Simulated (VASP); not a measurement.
# TaBeB (P-6m2) in VASP: further runs, part 2 of 2

VASP 6.6.1. Earlier steps stand in the parts before.

### Step 4. Relaxation of cell and atoms, r2SCAN

This run uses another cell than the first one, of 9.90 Å³/atom.

File POSCAR:

```
TaBeB
1.0
    3.2499042036      0.0000000000      0.0000000000
   -1.6249521018      2.8144996002      0.0000000000
    0.0000000000      0.0000000000      3.2461030200
Ta Be B
1 1 1
Direct
    0.3333333300      0.6666666700      0.0000000000
    0.6666666700      0.3333333300      0.5000000000
    0.0000000000      0.0000000000      0.5000000000
```

File INCAR.step1:

```
SYSTEM = TaBeB
PREC     = Accurate       ! precision mode
ENCUT    = 600            ! plane-wave cutoff, eV
ISMEAR   = 0              ! smearing method
SIGMA    = 0.1            ! smearing width, eV
LREAL    = .False.        ! projectors in reciprocal space
LASPH    = .True.         ! aspherical terms in the spheres
NELM     = 100            ! most SCF steps
GGA      = PE             ! functional
ALGO     = Normal         ! electronic algorithm
EDIFF    = 1E-4           ! SCF threshold, eV
LWAVE    = .True.         ! write WAVECAR
LCHARG   = .False.        ! write CHGCAR
```

File INCAR.step2:

```
SYSTEM = TaBeB
PREC     = Accurate       ! precision mode
ENCUT    = 600            ! plane-wave cutoff, eV
EDIFF    = 1E-6           ! SCF threshold, eV
ISMEAR   = 0              ! smearing method
SIGMA    = 0.1            ! smearing width, eV
LREAL    = .False.        ! projectors in reciprocal space
LASPH    = .True.         ! aspherical terms in the spheres
NELM     = 100            ! most SCF steps
ALGO     = Normal         ! electronic algorithm
ISIF     = 3              ! what is computed and relaxed
LWAVE    = .False.        ! write WAVECAR
LCHARG   = .False.        ! write CHGCAR
METAGGA  = R2SCAN         ! meta-GGA
LMIXTAU  = .True.       
IBRION   = 2              ! ionic algorithm
NSW      = 100            ! ionic steps
EDIFFG   = -0.005         ! ionic threshold
ISTART   = 1
```

File KPOINTS:

```
Automatic mesh
0
Gamma
  15 15 14
  0 0 0
```

Potentials or basis: VASP PAW PBE potentials, release 64 (Ta_pv, Be, B).

Started as:

```
> cat potpaw_PBE.64/Ta_pv/POTCAR potpaw_PBE.64/Be/POTCAR potpaw_PBE.64/B/POTCAR > POTCAR
> cp INCAR.step1 INCAR
> mpirun -np 1 vasp_std > vasp.out
> cp INCAR.step2 INCAR
> mpirun -np 1 vasp_std > vasp.out
```

OUTCAR:

```text
SYSTEM = TaBeB
   PREC = Accurate
   ENCUT = 600
   EDIFF = 1E-6
   ISMEAR = 0
   LREAL = .False.
   LASPH = .True.
   NELM = 100
   ISIF = 3
   METAGGA = R2SCAN
   IBRION = 2
   NSW = 100
   EDIFFG = -0.005
   ISTART = 1

 ion  position               nearest neighbor table
   1  0.333  0.667  0.000-   3 2.48   3 2.48   2 2.48   2 2.48   2 2.48   2 2.48   3 2.48   3 2.48
                             3 2.48   3 2.48   2 2.48   2 2.48
   2  0.667  0.333  0.500-   3 1.88   3 1.88   3 1.88   1 2.48   1 2.48   1 2.48   1 2.48   1 2.48
                             1 2.48
[... 612 lines left out ...]
  -------------------------------------------------------------------------------------
  Total        0.0043025      0.0043025      0.0047838      0.0000000     -0.0000000      0.0000000
  in kB        0.2321950      0.2321950      0.2581686      0.0000000     -0.0000000      0.0000000
  external PRESSURE =       0.2408528 kB  Pullay stress =       0.0000000 kB

 VOLUME and BASIS-vectors are now :
 -----------------------------------------------------------------------------
  energy-cutoff  :      600.00
  volume of cell :       29.69
      direct lattice vectors                 reciprocal lattice vectors
     3.249264561  0.000000000  0.000000000     0.307761951  0.177686445 -0.000000000
    -1.624632280  2.813945653 -0.000000000     0.000000000  0.355372890 -0.000000000
     0.000000000  0.000000000  3.246973070     0.000000000  0.000000000  0.307979148

 POSITION                                       TOTAL-FORCE (eV/Angst)
 -----------------------------------------------------------------------------------
     -0.00000      1.87596     -0.00000        -0.000000      0.000000      0.000000
      1.62463      0.93798      1.62349         0.000000     -0.000000      0.000000
      0.00000      0.00000      1.62349         0.000000     -0.000000      0.000000
 -----------------------------------------------------------------------------------
    total drift:                                0.000005     -0.000003     -0.000000

  FREE ENERGIE OF THE ION-ELECTRON SYSTEM (eV)
  ---------------------------------------------------
  free  energy   TOTEN  =       -62.4155255595 eV

  energy  without entropy=      -62.4141424517  energy(sigma->0) =      -62.41483401

 reached required accuracy - stopping structural energy minimisation
```

Wall time 3.5 min (1 thread of Intel Xeon 6975P-C (Granite Rapids), shared host); peak memory 0.26 GiB.

Results:

| Quantity | Value |
| --- | --- |
| Free energy | -62.4155 eV |
| Relaxed volume | 9.90 Å³/atom |
| Relaxed cell | a = 3.249 Å, b = 3.249 Å, c = 3.247 Å, α = 90.00°, β = 90.00°, γ = 120.00° |
| Space group after relaxing (to 0.1 Å) | P-6m2 (No. 187) |
| Energy gained by relaxing | 0.0 meV/atom |
| Ionic steps | 2 |
| Pressure after relaxing | 0.0 GPa |
| Band gap on the k mesh | zero (bands 8 and 9 overlap by 0.97 eV) |

Final structure:
```yaml
crystal:
  lattice:
    - [3.24926, 0.00000, 0.00000]
    - [-1.62463, 2.81395, 0.00000]
    - [0.00000, 0.00000, 3.24697]
  atoms:
    - { symbol: Ta, position: [0.33333, 0.66667, 0.00000] }
    - { symbol: Be, position: [0.66667, 0.33333, 0.50000] }
    - { symbol: B, position: [0.00000, 0.00000, 0.50000] }
```

Levels at points of the mesh, in eV from the Fermi level:
| k point | band 6 | band 7 | band 8 | band 9 | band 10 | band 11 |
| --- | --- | --- | --- | --- | --- | --- |
| (0.00, 0.00, 0.00) | -2.78 | -2.78 | -0.48 | 2.83 | 2.83 | 5.26 |
| (0.00, 0.00, 0.50) | -0.95 | -0.95 | 0.10 | 0.10 | 1.18 | 1.18 |

Caveat: the PAW data sets were made with another functional, which shifts forces and pressure a little; spin-orbit coupling is left out, which moves the levels of the heavy elements.

### Step 5. Overview

```csv
task,cell,cutoff (eV),gap on the mesh (eV),pressure (GPa)
single point,"a = 3.246, b = 3.246, c = 3.342 Å, angles 90.0, 90.0, 120.0°, 3 atoms",520,none,-6.3
single point,"a = 3.246, b = 3.246, c = 3.390 Å, angles 90.0, 90.0, 120.0°, 3 atoms",520,none,-9.4
relaxation of cell and atoms,"relaxed from a = 3.250, b = 3.250, c = 3.246 Å, angles 90.0, 90.0, 120.0°, 3 atoms",600,none,0.0
```

Alike in all rows: level r2SCAN; potentials or basis VASP PAW PBE potentials, release 64 (Ta_pv, Be, B); no spin polarisation; k mesh 15 × 15 × 14; smearing gaussian 0.1 eV.

Caveats: the PAW data sets were made with another functional, which shifts forces and pressure a little; spin-orbit coupling is left out, which moves the levels of the heavy elements; the cell stands under tension (at least some runs).

Total energies depend on the potentials used, so only differences within one code and one set of settings carry meaning.
